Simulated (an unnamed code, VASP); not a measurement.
# Cross-check of GaH3O3 (R-3) between VASP and the unnamed code

Aim: how closely do two programs agree when they are given the same cell, functional and k mesh? Of the first pair: The structure shown is the start of the unnamed-code relaxation below; VASP solves that cell, so the two are compared at the walk's first step.

Method: plane waves, with VASP 6.6.1 beside it; PBEsol, in the unnamed code.

### 1. Set-up

Symmetry: R-3, No. 148, trigonal system. Conventional cell: a = 10.563 Å, b = 10.563 Å, c = 6.386 Å, α = 90.00°, β = 90.00°, γ = 120.00°. Nearest to Ga lie 6 O at 1.97 to 2.03 Å. Ga has 6 O at 1.99 Å nearest. Nearest to H lie 1 O at 0.99 Å. H has 1 O at 0.99 Å nearest. O has 2 H at 0.99 to 1.65 Å and 2 Ga at 1.97 to 2.03 Å nearest. Nearest to O lie 2 H at 0.99 to 1.79 Å and 2 Ga at 1.98 to 1.99 Å. Farther neighbours and most contacts between anions are not listed.

### 2. The unnamed code: relaxation, PBEsol

The unnamed code runs on its default PAW (the set named soft_2) files.

The two programs are compared at the cell with which this relaxation starts, whose forces are those of its first step.

The input, input.yaml:

```yaml
crystal:
  lattice:
    - [5.2816123, 3.0493403, 2.1286056]
    - [-5.2816123, 3.0493403, 2.1286056]
    - [0.0, -6.0986806, 2.1286056]
  atoms:
    - { symbol: Ga, position: [0.5, 1.0, 0.0] }
    - { symbol: Ga, position: [0.5, 0.5, 0.5] }
    - { symbol: Ga, position: [1.0, 0.5, 1.0] }
    - { symbol: Ga, position: [0.0, 1.0, 0.5] }
    - { symbol: H, position: [0.18388134, 0.73190738, 0.54947074] }
    - { symbol: H, position: [0.95727609, 0.65604852, 0.69942914] }
    - { symbol: H, position: [0.04272391, 0.34395148, 0.30057086] }
    - { symbol: H, position: [0.81611866, 0.26809262, 0.45052926] }
    - { symbol: H, position: [0.26809262, 0.45052926, 0.81611866] }
    - { symbol: H, position: [0.34395148, 0.30057086, 0.04272391] }
    - { symbol: H, position: [0.65604852, 0.69942914, 0.95727609] }
    - { symbol: H, position: [0.73190738, 0.54947074, 0.18388134] }
    - { symbol: H, position: [0.69942914, 0.95727609, 0.65604852] }
    - { symbol: H, position: [0.54947074, 0.18388134, 0.73190738] }
    - { symbol: H, position: [0.45052926, 0.81611866, 0.26809262] }
    - { symbol: H, position: [0.30057086, 0.04272391, 0.34395148] }
    - { symbol: O, position: [0.18083703, 0.85986687, 0.68448436] }
    - { symbol: O, position: [0.82427156, 0.51488758, 0.69241838] }
    - { symbol: O, position: [0.17572844, 0.48511242, 0.30758162] }
    - { symbol: O, position: [0.81916297, 0.14013313, 0.31551564] }
    - { symbol: O, position: [0.14013313, 0.31551564, 0.81916297] }
    - { symbol: O, position: [0.48511242, 0.30758162, 0.17572844] }
    - { symbol: O, position: [0.51488758, 0.69241838, 0.82427156] }
    - { symbol: O, position: [0.85986687, 0.68448436, 0.18083703] }
    - { symbol: O, position: [0.69241838, 0.82427156, 0.51488758] }
    - { symbol: O, position: [0.68448436, 0.18083703, 0.85986687] }
    - { symbol: O, position: [0.31551564, 0.81916297, 0.14013313] }
    - { symbol: O, position: [0.30758162, 0.17572844, 0.48511242] }
basis:
  ecutwfc: 420
  xc_grid: 2
hamiltonian:
  xc: pbesol
kpoints:
  mp_grid: { grid: [5, 5, 5] }
scf:
  occupations: { method: fermi_dirac, width: 0.01 }
  max_iter: 150
output:
  forces: true
  stress: true
relax:
  f_tol: 0.01
  max_steps: 60
  cell: {}
checkpoint:
  write: "../pbesol.run"
  compress: false
  write_wavefunctions: false
  write_every: 100000
```

Command:

```bash
$ dft run input.yaml --threads 1 --pin off --max-ram 2355MiB --backend cpu --events-out ev --progress --plain --runs-dir out
```

Numbers of over 12 decimals in the logs are rounded to 6 here.

The log of the run:

```text
Engine: dft, aarch64-unknown-linux-gnu
Pseudopotentials: kind: paw
Pseudopotential: Ga, paw, valence charge 13, recommended cutoff 420 eV (normal), Ga.paw
Pseudopotential: H, paw, valence charge 1, recommended cutoff 420 eV (normal), H.paw
Pseudopotential: O, paw, valence charge 6, recommended cutoff 420 eV (normal), O.paw
Functional definition: PBEsol
  exchange = pbesol_x
  correlation = pbesol_c
Crystal: 28 atoms, lattice volume = 205.693 Å³
Basis set: ecut = 420 eV, 4069 PW (Γ), exchange–correlation on 90×90×90 points (8 copies of the dense FFT grid, shifted against one another)
Bands: 96, of which v1, the nominal top of the filled ones, is band 68 counted from 1 (67 counted from 0)
Symmetry: 6 space group operations
Space group: R-3 (ITA 148), of the structure as read, at distance tolerance 5.9e-5 Å
k-points: 23 of 125
Non-local potential: Ga, projectors of the file, l = 0: 2, l = 1: 2, l = 2: 3, l = 3: 1
Non-local potential: H, projectors of the file, l = 0: 2, l = 1: 1
Non-local potential: O, projectors of the file, l = 0: 2, l = 1: 2, l = 2: 1
PAW form: soft (Blöchl's): semilocal exchange-correlation on the pseudo side does not see the compensation charge
PAW frozen core: Ga, regenerated for the run's functional, and the local potential with it (the file was generated under x = pbe(κ = 0.804, μ = 0.219515), c = pbe(β = 0.066725))
PAW frozen core: O, regenerated for the run's functional, and the local potential with it (the file was generated under x = pbe(κ = 0.804, μ = 0.219515), c = pbe(β = 0.066725))
PAW one-centre angular grid: Ga, 590 points (default); XC on 64 Gauss nodes
PAW one-centre angular grid: H, 110 points (default); XC on 64 Gauss nodes
PAW one-centre angular grid: O, 110 points (default); XC on 64 Gauss nodes
Initial density: superposition of atomic densities (neutral atoms: chi_scale 0, normalization atom), corrected by the library's trained network
Initial wavefunctions: pseudopotential atomic-orbital guess
Functional: x = pbesol(κ = 0.804, μ = 0.123457), c = pbesol(β = 0.046)
SCF iter   1: F=—  HF=-21899.510750 eV  |F-HF|=—  |Δ(HF+E_count)|=         —  Δρ=1.29e-2  dr2=2.43e-1  ethr=1.77e-3  ⟨swp⟩=6.0  Hψ=8440  notcnv=0  defer=59
preconditioner: auto → Resta (q_TF=auto, 2.547 Å⁻¹)  ε∞=3.5  [insulator: Δε(μ)=4.034 eV  Ē_g=19.281 eV  σ=0.010 eV  W_gap=1.00  n_scr=54 (ndim 8)  ℏωp=30.2 eV  f_vac=0.073  D(μ)=0.00/eV (n_scr^D=0)  ε∞_Penn≈3.5]
SCF iter   2: F=—  HF=-21899.432140 eV  |F-HF|=—  |Δ(HF+E_count)|=   7.86e-2  Δρ=2.90e-3  dr2=8.25e-3  ethr=1.78e-4  ⟨swp⟩=2.1  Hψ=3388  notcnv=0  defer=512
SCF iter   3: F=—  HF=-21899.431461 eV  |F-HF|=—  |Δ(HF+E_count)|=   6.79e-4  Δρ=1.39e-3  dr2=2.34e-3  ethr=6.07e-6  ⟨swp⟩=2.0  Hψ=2606  notcnv=0  defer=512
SCF iter   4: F=—  HF=-21899.431544 eV  |F-HF|=—  |Δ(HF+E_count)|=   8.23e-5  Δρ=2.34e-4  dr2=6.43e-5  ethr=1.72e-6  ⟨swp⟩=2.2  Hψ=3215  notcnv=0  defer=512
SCF iter   5: F=—  HF=-21899.431709 eV  |F-HF|=—  |Δ(HF+E_count)|=   1.66e-4  Δρ=8.35e-5  dr2=8.69e-6  ethr=4.73e-8  ⟨swp⟩=2.0  Hψ=2984  notcnv=0  defer=512
SCF iter   6: F=—  HF=-21899.431719 eV  |F-HF|=—  |Δ(HF+E_count)|=   9.92e-6  Δρ=3.85e-5  dr2=2.08e-6  ethr=6.39e-9  ⟨swp⟩=2.0  Hψ=3260  notcnv=0  defer=512
SCF iter   7: F=—  HF=-21899.431718 eV  |F-HF|=—  |Δ(HF+E_count)|=   9.83e-7  Δρ=1.06e-5  dr2=1.22e-7  ethr=1.53e-9  ⟨swp⟩=2.0  Hψ=3221  notcnv=0  defer=512
SCF iter   8: F=-21899.431718 eV  HF=-21899.431718 eV  |F-HF|=3.73e-8  |Δ(HF+E_count)|=   8.40e-8  Δρ=5.66e-6  dr2=4.61e-8  ethr=7.35e-11  ⟨swp⟩=5.0  Hψ=7106  notcnv=0
SCF 1 converged in 8 iterations: F = -21899.431718 eV  dr2 = 4.61e-8
  greatest PAW one-centre occupation: 0.998 electrons in one spin orbital (limit 2), on the Ga atom at site 3 (counted from 0), in its partial waves of l = 2
relax step   1: F+E_penalty+E_count = -21899.43171820 eV  Δ(F+E_penalty+E_count) = +0.000e0 eV  max|allowed force component| = 4.467e-1 eV/Å  Δτ_max = 0.0000 Å  P = +1.550 GPa  Ω = 205.693 Å³  (8 SCF iters, dr2 threshold 1.00e-7 eV, accepted)
[...]
relax step   8: F+E_penalty+E_count = -21899.51835582 eV  Δ(F+E_penalty+E_count) = -9.784e-4 eV  max|allowed force component| = 8.953e-4 eV/Å  Δτ_max = 0.0008 Å  P = +0.002 GPa  Ω = 203.418 Å³  energy of the carried Pulay correction = +9.368e-4 eV  (6 SCF iters, dr2 threshold 1.66e-8 eV, accepted)
[...]
relax step   9: F+E_penalty+E_count = -21899.51750686 eV  Δ(F+E_penalty+E_count) = +8.490e-4 eV  max|allowed force component| = 8.582e-4 eV/Å  Δτ_max = 0.0000 Å  P = -0.002 GPa  Ω = 203.418 Å³  stress off target by 2.48e-3 GPa  SCF on the basis re-selected at this cell (its energy is not comparable with the rows above)  (4 SCF iters)
basis re-selected at this cell: Δ(F+E_penalty+E_count) = +8.490e-4 eV, ΔP = -0.003 GPa vs the last step (what re-selecting the basis moved, of the pressure what is left beyond the Pulay correction that the steps carried, after the strain that the cell walked since its last selection, with what the two solves' SCF thresholds leave and, on support functions, any second-order correction that the steps lacked; it is no m [...]
SCF converged after 4 iterations
Free energy (F): -21899.517507 eV
Harris-Foulkes:  -21899.517507 eV  (|F-HF|=2.18e-10)
Internal energy: -21899.517507 eV  (E = F + TS)
E sigma→0 (E₀):  -21899.517507 eV
Fermi energy:    6.429071 eV
--- Per-component energies (eV) ---
  E_band       = -514.665230
  E_kinetic    = 2735.811474
  E_local      = -12934.939368  (includes V_loc(G=0)·N_el)
  E_nonlocal   = 2341.825452
  E_hartree    = 5493.047922
  E_xc         = -1244.841480
  E_vxc        = -1482.144536  (∫ρ·V_xc dr)
  E_paw        = -9680.984974  (= ΣΔE_a)
  E_vpaw       = -2161.330867  (= ΣTr[D̂ρ^β])
  E_aug_tail   = 0.016629  (compensation charges beyond the density's cutoff)
  E_ewald      = -8613.328527
  E_core_change = 3.875366  (= ΣΔE_core)
  E_smearing   = -0.000000  (= −TS)
  E_closure    = -0.000000  (closes the sum)
  Σ components = -21899.517507   (vs F -21899.517507, Δ=0.00e0)
--- Forces (eV/Å), atoms counted from 1 ---
  atom   1  Ga     0.00000000     0.00000000     0.00000000
  atom   2  Ga     0.00000000     0.00000000     0.00000000
  atom   3  Ga     0.00000000     0.00000000     0.00000000
  atom   4  Ga     0.00000000     0.00000000     0.00000000
  atom   5  H     -0.00002054     0.00008108     0.00039077
  atom   6  H     -0.00015439    -0.00004043     0.00012904
  atom   7  H      0.00015439     0.00004043    -0.00012904
  atom   8  H      0.00002054    -0.00008108    -0.00039077
  atom   9  H     -0.00008048     0.00002275    -0.00039077
  atom  10  H     -0.00004218    -0.00015392    -0.00012904
  atom  11  H      0.00004218     0.00015392     0.00012904
  atom  12  H      0.00008048    -0.00002275     0.00039077
  atom  13  H      0.00011221    -0.00011349     0.00012904
  atom  14  H     -0.00005995    -0.00005832     0.00039077
  atom  15  H      0.00005995     0.00005832    -0.00039077
  atom  16  H     -0.00011221     0.00011349    -0.00012904
  atom  17  O      0.00061958     0.00063324    -0.00071959
  atom  18  O     -0.00001343     0.00050984    -0.00042945
  atom  19  O      0.00001343    -0.00050984     0.00042945
  atom  20  O     -0.00061958    -0.00063324     0.00071959
  atom  21  O     -0.00023861     0.00085319     0.00071959
  atom  22  O     -0.00044825     0.00024329     0.00042945
  atom  23  O      0.00044825    -0.00024329    -0.00042945
  atom  24  O      0.00023861    -0.00085319    -0.00071959
  atom  25  O     -0.00043482    -0.00026655    -0.00042945
  atom  26  O     -0.00085819     0.00021995    -0.00071959
  atom  27  O      0.00085819    -0.00021995     0.00071959
  atom  28  O      0.00043482     0.00026655     0.00042945
  max |Σ_I F_I| component: 1.41e-18 eV/Å
--- Stress (GPa, compression-positive) ---
       -0.001105      -0.000000      -0.000000
        0.000000      -0.001105      -0.000000
       -0.000000      -0.000000      -0.002479
  P = ⅓ Tr σ = -0.0016 GPa (-0.016 kbar)
--- Relaxed structure (7 steps of the walk, 7 accepted, 2 SCFs on fresh bases) ---
  F+E_penalty+E_count = -21899.51750686 eV   max|allowed force component| = 8.582e-4 eV/Å   (the final SCF, on the basis selected at the relaxed cell)
  cell:  # Å, volume = 203.4181 Å³
    - [5.259837, 3.036769, 2.122533]
    - [-5.259837, 3.036769, 2.122533]
    - [7.707233245553035e-19, -6.073537, 2.122533]
  atoms:
    - { symbol: Ga, position: [0.5, 1.0, -5.551115123125783e-17] }
    - { symbol: Ga, position: [0.500000, 0.500000, 0.500000] }
    - { symbol: Ga, position: [1.000000, 0.500000, 1.000000] }
    - { symbol: Ga, position: [0.0, 1.000000, 0.500000] }
    - { symbol: H, position: [0.182048, 0.725379, 0.544637] }
    - { symbol: H, position: [0.962336, 0.658073, 0.696662] }
    - { symbol: H, position: [0.037664, 0.341927, 0.303338] }
    - { symbol: H, position: [0.817952, 0.274621, 0.455363] }
    - { symbol: H, position: [0.274621, 0.455363, 0.817952] }
    - { symbol: H, position: [0.341927, 0.303338, 0.037664] }
    - { symbol: H, position: [0.658073, 0.696662, 0.962336] }
    - { symbol: H, position: [0.725379, 0.544637, 0.182048] }
    - { symbol: H, position: [0.696662, 0.962336, 0.658073] }
    - { symbol: H, position: [0.544637, 0.182048, 0.725379] }
    - { symbol: H, position: [0.455363, 0.817952, 0.274621] }
    - { symbol: H, position: [0.303338, 0.037664, 0.341927] }
    - { symbol: O, position: [0.177229, 0.854940, 0.682798] }
    - { symbol: O, position: [0.825776, 0.512194, 0.688343] }
    - { symbol: O, position: [0.174224, 0.487806, 0.311657] }
    - { symbol: O, position: [0.822771, 0.145060, 0.317202] }
    - { symbol: O, position: [0.145060, 0.317202, 0.822771] }
    - { symbol: O, position: [0.487806, 0.311657, 0.174224] }
    - { symbol: O, position: [0.512194, 0.688343, 0.825776] }
    - { symbol: O, position: [0.854940, 0.682798, 0.177229] }
    - { symbol: O, position: [0.688343, 0.825776, 0.512194] }
    - { symbol: O, position: [0.682798, 0.177229, 0.854940] }
    - { symbol: O, position: [0.317202, 0.822771, 0.145060] }
    - { symbol: O, position: [0.311657, 0.174224, 0.487806] }
```

Elapsed: 3 min, on 1 thread of Arm Neoverse V2, shared host; peak memory 0.67 GiB.

Reading the cycles: dr2 is the Hartree energy of the density residual (eV), the measure of convergence; HF is the Harris–Foulkes estimate of the energy, which meets the free energy F at convergence.

(Part 1 of 3 ends here.)

[Lines on the potential files, build, host, timing and source positions are cut from VASP's logs without a mark.]

[Logs are printed without paths, hosts, clocks, repeated set-up lines and the standing remarks that a program may print on its own settings, such as how far it seeks lower states.]

[Hosts, paths, dates, database ids (printed as entryN), source tags and the programs' standing remarks are cut or masked in the printed files.]

[VASP runs that did not converge can be left out without a line of their own.]
